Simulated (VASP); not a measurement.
# Si (I4/mmm) in VASP: notebook

Si is run at these levels: r2SCAN+rVV10, LDA, r2SCAN+D4; tasks: single point, relaxation of cell and atoms.

All numbers are computed with VASP 6.6.1; they aren't measurements. Logs are shortened: lines on timing, memory, paths and dates and some standing lists are left out, and cuts for length are marked.

## 1. The cell of the first run

Symmetry: I4/mmm, No. 139, tetragonal system. The conventional cell has a = 3.274 Å, b = 3.274 Å, c = 2.596 Å, α = 90.00°, β = 90.00°, γ = 90.00°. Si (site symmetry 4/mmm) has 14 Si at 2.60 to 3.27 Å within 3.4 Å.

## 2. Single point, r2SCAN+rVV10

Input file POSCAR:

```
Si
1.0
   -1.6369851056      1.6369851056      1.2982019411
    1.6369851056     -1.6369851056      1.2982019411
    1.6369851056      1.6369851056     -1.2982019411
Si
1
Direct
    0.0000000000      0.0000000000      0.0000000000
```

Input file INCAR.step1:

```
SYSTEM = Si
ALGO     = Normal         ! electronic algorithm
EDIFF    = 1E-4           ! SCF threshold, eV
ENCUT    = 520            ! plane-wave cutoff, eV
GGA      = PE             ! functional
ISMEAR   = -1             ! smearing method
LASPH    = .TRUE.         ! aspherical terms in the spheres
LCHARG   = .FALSE.        ! write CHGCAR
LREAL    = .FALSE.        ! projectors in reciprocal space
LWAVE    = .TRUE.         ! write WAVECAR
NBANDS   = 8              ! bands
NELM     = 80             ! most SCF steps
PREC     = Accurate       ! precision mode
SIGMA    = 0.05           ! smearing width, eV
```

Input file INCAR.step2:

```
SYSTEM = Si
ALGO     = Normal         ! electronic algorithm
BPARAM   = 11.95        
CPARAM   = 0.0093       
EDIFF    = 1E-6           ! SCF threshold, eV
ENCUT    = 520            ! plane-wave cutoff, eV
ISIF     = 2              ! what is computed and relaxed
ISMEAR   = -1             ! smearing method
ISTART   = 1            
IVDW_NL  = 2            
LASPH    = .TRUE.         ! aspherical terms in the spheres
LCHARG   = .FALSE.        ! write CHGCAR
LMIXTAU  = .TRUE.       
LREAL    = .FALSE.        ! projectors in reciprocal space
LUSE_VDW = .TRUE.       
LWAVE    = .FALSE.        ! write WAVECAR
METAGGA  = R2SCAN         ! meta-GGA
NBANDS   = 8              ! bands
NELM     = 80             ! most SCF steps
PREC     = Accurate       ! precision mode
SIGMA    = 0.05           ! smearing width, eV
```

Input file KPOINTS:

```
k-points
0
G
  16 16 16
  0 0 0
```

Potentials or basis: VASP PAW PBE potentials, release 64 (Si).

The run is started by

```bash
cat potpaw_PBE.64/Si/POTCAR > POTCAR
cp INCAR.step1 INCAR
mpirun -np 1 vasp_std > vasp.out
cp INCAR.step2 INCAR
mpirun -np 1 vasp_std > vasp.out
```

OUTCAR:

```text
SYSTEM = Si
   BPARAM = 11.95
   EDIFF = 1E-6
   ENCUT = 520
   ISIF = 2
   ISMEAR = -1
   ISTART = 1
   IVDW_NL = 2
   LASPH = .TRUE.
   LREAL = .FALSE.
   METAGGA = R2SCAN
   NELM = 80
   PREC = Accurate

 ion  position               nearest neighbor table
   1  0.000  0.000  0.000-

  LATTYP: Found a body centered tetragonal cell.
 ALAT       =     3.2739702112
 C/A-ratio  =     0.7930444429

  Lattice vectors:

 A1 = (  -1.6369851056,   1.6369851056,   1.2982019411)
 A2 = (   1.6369851056,  -1.6369851056,   1.2982019411)
 A3 = (   1.6369851056,   1.6369851056,  -1.2982019411)

Analysis of symmetry for initial positions (statically):
=====================================================================
 Subroutine PRICEL returns:
 Original cell was already a primitive cell.

 Routine SETGRP: Setting up the symmetry group for a
 body centered tetragonal supercell.

 Subroutine GETGRP returns: Found 16 space group operations
 (whereof 16 operations were pure point group operations)
 out of a pool of 16 trial point group operations.

The static configuration has the point symmetry D_4h.

Analysis of symmetry for dynamics (positions and initial velocities):
=====================================================================
 Subroutine PRICEL returns:
 Original cell was already a primitive cell.

 Routine SETGRP: Setting up the symmetry group for a
 body centered tetragonal supercell.

 Subroutine GETGRP returns: Found 16 space group operations
 (whereof 16 operations were pure point group operations)
 out of a pool of 16 trial point group operations.

The dynamic configuration has the point symmetry D_4h.

 Subroutine INISYM returns: Found 16 space group operations
 (whereof 16 operations are pure point group operations),
 and found     1 'primitive' translations

----------------------------------------------------------------------------------------

                                     Primitive cell

  volume of cell :      13.9153

  direct lattice vectors                    reciprocal lattice vectors
[... 81 lines left out ...]
   LSORBIT =      F    spin-orbit coupling
   LASPH  =      T    aspherical Exc in radial PAW
   ENCUT  =  520.0 eV  38.22 Ry    6.18 a.u.   4.94  4.94  4.94*2*pi/ulx,y,z
   NELM   =     80;   NELMIN=  2; NELMDL=  0     # of ELM steps
   EDIFF  = 0.1E-05   stopping-criterion for ELM
   LREAL  =      F    real-space projection
   EDIFFG = 0.1E-04   stopping-criterion for IOM
   NSW    =      0    number of steps for IOM
   IBRION =     -1    ionic relax: 0-MD 1-quasi-New 2-CG
   NFREE  =      0    steps in history (QN), initial steepest desc. (CG)
   ISIF   =      2    stress and relaxation
   ISYM   =      2    0-nonsym 1-usesym 2-fastsym
   POTIM  = 0.5000    time-step for ionic-motion
   TEBEG  =    0.0;   TEEND  =   0.0 temperature during run
   PSTRESS=    0.0 pullay stress
   NELECT =       4.0000    total number of electrons
   NUPDOWN=      -1.0000    fix difference up-down
   EMIN   =  10.00;   EMAX   =-10.00  energy-range for DOS
   EFERMI =   0.00;   METHOD = LEGACY
   ISMEAR =    -1;   SIGMA  =   0.05  broadening in eV -4-tet -1-fermi 0-gaus
   EFERMI_NEDOS =   21; number of points for ismear=-14 and -15
   IALGO  =     38    algorithm
   IMIX   =      4    mixing-type and parameters
     AMIX     =   0.40;   BMIX     =  1.00
     AMIX_MAG =   1.60;   BMIX_MAG =  1.00
  volume/ion in A,a.u.               =      13.92        93.90
  Fermi-wavevector in a.u.,A,eV,Ry     =   1.080432  2.041721 15.882545  1.167334
  Thomas-Fermi vector in A             =   2.216423
   LORBIT       =      0    0 simple, 1 ext, 2 COOP (PROOUT), +10 PAW based schemes
   METAGGA = R2SCAN    functional components
   LHFCALC =     F    Hartree Fock is set to
   AEXX    =    0.0000 exact exchange contribution
   IVDW_NL    =     2    kernel type
   BPARAM     =11.9500
   IVDW    =     0    specifies the selected vdW correction
   LEPSILON=     F    determine dielectric tensor
   LRPA    =     F    only Hartree local field effects (RPA)
 non-spin polarized calculation
  energy-cutoff  :      520.00
  volume of cell :       13.92
 maximum number of plane-waves:       392
   NGX =  9   NGY =  9   NGZ =  9

 number of electron       4.0000000 magnetization

 Free energy of the ion-electron system (eV)
  ---------------------------------------------------
  ext. energy  EPLUGINS =         0.00000000
  ---------------------------------------------------
  free energy    TOTEN  =        -8.06976256 eV

  energy without entropy =       -8.06720053  energy(sigma->0) =       -8.06848154

 E-fermi :  10.6461     XC(G=0): -12.1050

 val. band max:       10.6430243127   @ k =  -0.2500   0.5000   0.0625
 cond. band min:      10.6465184814   @ k =   0.2500   0.1875   0.1250
 fundamental gap:      0.0034941687
 Fermi energy:        10.6461290268

 k-point     1 :       0.0000    0.0000    0.0000
  band No.  band energies     occupation
      1      -5.0329      2.00000
      2      20.4515      0.00000
      3      21.2448      0.00000
      4      21.2448      0.00000
      5      24.2033      0.00000
      6      26.1721      0.00000
      7      27.2962      0.00000
      8      27.2962      0.00000
[... 243 lines left out ...]
 k-point    24 :      -0.0625    0.0625    0.0000
  band No.  band energies     occupation
      1      -4.9209      2.00000
      2      18.3906      0.00000
      3      21.3214      0.00000
      4      22.3926      0.00000
      5      24.8413      0.00000
      6      25.2847      0.00000
      7      27.0408      0.00000
      8      28.3614      0.00000

 [... further k-points ...]

------------------------ aborting loop because EDIFF is reached ----------------------------------------

  FORCE on cell =-STRESS in cart. coord.  units (eV):
  Direction    XX          YY          ZZ          XY          YZ          ZX
  --------------------------------------------------------------------------------------
  -------------------------------------------------------------------------------------
  Total        0.0106278      0.0106278      0.0080789      0.0000000     -0.0000000      0.0000000
  in kB        1.2236595      1.2236595      0.9301935      0.0000000     -0.0000000      0.0000000
  external PRESSURE =       1.1258375 kB  Pullay stress =       0.0000000 kB

 VOLUME and BASIS-vectors are now :
 -----------------------------------------------------------------------------
  energy-cutoff  :      520.00
  volume of cell :       13.92
      direct lattice vectors                 reciprocal lattice vectors
    -1.636985106  1.636985106  1.298201941     0.000000000  0.305439554  0.385148092
     1.636985106 -1.636985106  1.298201941     0.305439554  0.000000000  0.385148092
     1.636985106  1.636985106 -1.298201941     0.305439554  0.305439554  0.000000000

 POSITION                                       TOTAL-FORCE (eV/Angst)
 -----------------------------------------------------------------------------------
      0.00000      0.00000      0.00000         0.000000      0.000000      0.000000
 -----------------------------------------------------------------------------------
    total drift:                                0.000000      0.000000      0.000000

  FREE ENERGIE OF THE ION-ELECTRON SYSTEM (eV)
  ---------------------------------------------------
  free  energy   TOTEN  =        -8.0697625557 eV

  energy  without entropy=       -8.0672005320  energy(sigma->0) =       -8.06848154
```

OUTCAR.step1:

```text
SYSTEM = Si
   EDIFF = 1E-4
   ENCUT = 520
   GGA = PE
   ISMEAR = -1
   LASPH = .TRUE.
   LREAL = .FALSE.
[... 480 lines left out ...]
 -----------------------------------------------------------------------------------
      0.00000      0.00000      0.00000        -0.000000      0.000000     -0.000000
 -----------------------------------------------------------------------------------
    total drift:                                0.000000      0.000000     -0.000000

  FREE ENERGIE OF THE ION-ELECTRON SYSTEM (eV)
  ---------------------------------------------------
  free  energy   TOTEN  =        -4.9399859351 eV

  energy  without entropy=       -4.9371424324  energy(sigma->0) =       -4.93856418
```

Wall time 51 s (1 thread of Intel Xeon 6975P-C (Granite Rapids), shared host); peak memory 0.19 GiB.

What came out:

```yaml
Free_energy: -8.0698 eV
Pressure: 0.1 GPa
Band_gap_on_the_k_mesh: zero (bands 2 and 3 overlap by 14.11 eV)
```

Caveat: the PAW data sets were made with another functional, which shifts forces and pressure a little.

## 3. Relaxation of cell and atoms, LDA

This run uses another cell than the first one, of 13.98 Å³/atom.

Input file INCAR:

```
  ALGO = Normal
  EDIFF = 1E-6
  EDIFFG = -0.01
  ENCUT = 600
  IBRION = 2
  ISIF = 3
  ISMEAR = -1
  LASPH = True
  LCHARG = False
  LREAL = False
  LWAVE = False
  NELM = 60
  NSW = 80
  PREC = Accurate
  SIGMA = 0.05
```

Input file KPOINTS:

```
k-points
0
Gamma
  16 16 16
```

Input file POSCAR:

```
Si
1.0
   -1.6269150000      1.6269150000      1.3203300000
    1.6269150000     -1.6269150000      1.3203300000
    1.6269150000      1.6269150000     -1.3203300000
Si
1
Direct
    0.0000000000      0.0000000000      0.0000000000
```

Potentials or basis: VASP PAW LDA potentials, release 64 (Si).

The run is started by

```bash
cat potpaw_LDA.64/Si/POTCAR > POTCAR
mpirun -np 1 vasp_std > vasp.out
```

Run time: 28 s. Hardware: 1 thread of Intel Xeon 6975P-C (Granite Rapids), shared host; peak memory 0.15 GiB.

It converged, with:

| Item | Value |
| --- | --- |
| Free energy | -5.5715 eV |
| Relaxed volume | 13.98 Å³/atom |
| Relaxed cell | a = 2.656 Å, b = 2.656 Å, c = 2.656 Å, α = 104.03°, β = 104.03°, γ = 121.01° |
| Space group after relaxing (to 0.1 Å) | I4/mmm (No. 139) |
| Energy gained by relaxing | 0.3 meV/atom |
| Ionic steps | 8 |
| Pressure after relaxing | 0.0 GPa |
| Band gap on the k mesh | zero (bands 2 and 3 overlap by 13.38 eV) |

The path:
```
step  energy change (eV)  largest force (eV/Å)  pressure (GPa)  volume (Å³)
   1              0.0000                0.0000           -0.26        13.98
   2             -0.0001                0.0000            0.09        13.93
   3             -0.0001                0.0000            0.09        13.93
   4             -0.0001                0.0000            0.09        13.94
   5             -0.0002                0.0000            0.05        13.95
   6             -0.0003                0.0000           -0.07        13.99
   7             -0.0003                0.0000           -0.01        13.97
   8             -0.0003                0.0000           -0.03        13.98
```

Final structure:
```
Si
1.0
    -1.63470    1.63470    1.30757
     1.63470   -1.63470    1.30757
     1.63470    1.63470   -1.30757
Si
1
Direct
  0.00000 0.00000 0.00000
```

Levels at points of the mesh, in eV from the Fermi level:
```
           k point  band 1  band 2  band 3  band 4  band 5  band 6
(0.00, 0.00, 0.00)  -14.66    9.43    9.88    9.88   12.78   13.93
(0.50, 0.00, 0.00)   -6.35   -5.95    4.77    6.32    6.47    9.29
(0.50, 0.50, 0.00)   -8.59   -7.36    9.28   11.78   11.85   11.89
(0.50, 0.50, 0.50)   -2.46   -2.46   -1.69    1.20    4.57    6.95
```

## 4. Relaxation of cell and atoms, r2SCAN+rVV10

This run uses another cell than the first one, of 13.98 Å³/atom.

POSCAR is that of step 3.

Input file INCAR.step1:

```
SYSTEM = Si
ALGO = Normal ; EDIFF = 1E-4
ENCUT = 600 ; GGA = PE
ISMEAR = -1 ; LASPH = .TRUE.
LCHARG = .FALSE. ; LREAL = .FALSE.
LWAVE = .TRUE. ; NELM = 100
PREC = Accurate ; SIGMA = 0.05
```

Input file INCAR.step2:

```
SYSTEM = Si
ALGO = Normal ; BPARAM = 11.95
CPARAM = 0.0093 ; EDIFF = 1E-6
EDIFFG = -0.01 ; ENCUT = 600
IBRION = 2 ; ISIF = 3
ISMEAR = -1 ; ISTART = 1
IVDW_NL = 2 ; LASPH = .TRUE.
LCHARG = .FALSE. ; LMIXTAU = .TRUE.
LREAL = .FALSE. ; LUSE_VDW = .TRUE.
LWAVE = .FALSE. ; METAGGA = R2SCAN
NELM = 100 ; NSW = 80
PREC = Accurate ; SIGMA = 0.05
```

Input file KPOINTS:

```
k-points
0
G
  16 16 16
  0 0 0
```

Potentials or basis: VASP PAW PBE potentials, release 64 (Si).

The run is started by

```bash
cat potpaw_PBE.64/Si/POTCAR > POTCAR
cp INCAR.step1 INCAR
mpirun -np 1 vasp_std > vasp.out
cp INCAR.step2 INCAR
mpirun -np 1 vasp_std > vasp.out
```

It took 4.3 min on 1 thread of Intel Xeon 6975P-C (Granite Rapids), shared host; peak memory 0.23 GiB.

It converged, with:

```
Free energy                           : -8.0697 eV
Relaxed volume                        : 13.92 Å³/atom
Relaxed cell                          : a = 2.654 Å, b = 2.654 Å, c = 2.654 Å, α = 103.83°, β = 103.83°, γ = 121.45°
Space group after relaxing (to 0.1 Å) : I4/mmm (No. 139)
Energy gained by relaxing             : 2.1 meV/atom
Ionic steps                           : 9
Pressure after relaxing               : 0.1 GPa
Band gap on the k mesh                : zero (bands 2 and 3 overlap by 14.10 eV)
```

The path:
```
step  energy change (eV)  largest force (eV/Å)  pressure (GPa)  volume (Å³)
   1              0.0000                0.0000           -0.56        13.98
   2             -0.0010                0.0000            0.06        13.88
   3              0.0010                0.0000            2.58        13.58
   4             -0.0014                0.0000            0.85        13.80
   5             -0.0018                0.0000            0.70        13.82
   6             -0.0019                0.0000            0.68        13.83
   7             -0.0019                0.0000            0.67        13.83
   8             -0.0020                0.0000            0.19        13.90
   9             -0.0021                0.0000            0.09        13.92
```

Final structure:
```yaml
crystal:
  lattice:
    - [-1.63720, 1.63720, 1.29792]
    - [1.63720, -1.63720, 1.29792]
    - [1.63720, 1.63720, -1.29792]
  atoms:
    - { symbol: Si, position: [0.00000, 0.00000, 0.00000] }
```

Levels at points of the mesh, in eV from the Fermi level:
| k point | band 1 | band 2 | band 3 | band 4 | band 5 | band 6 |
| --- | --- | --- | --- | --- | --- | --- |
| (0.00, 0.00, 0.00) | -15.68 | 9.80 | 10.59 | 10.59 | 13.55 | 15.53 |
| (0.50, 0.00, 0.00) | -6.90 | -6.17 | 5.14 | 6.48 | 6.97 | 10.06 |
| (0.50, 0.50, 0.00) | -9.18 | -8.00 | 10.37 | 12.67 | 12.80 | 12.98 |
| (0.50, 0.50, 0.50) | -2.82 | -2.82 | -1.70 | 1.16 | 5.23 | 7.72 |

Caveat: the PAW data sets were made with another functional, which shifts forces and pressure a little.

(Part 1 of 2 ends here.)

The gap in the log of VASP goes by the Fermi energy; the results here count the filled bands.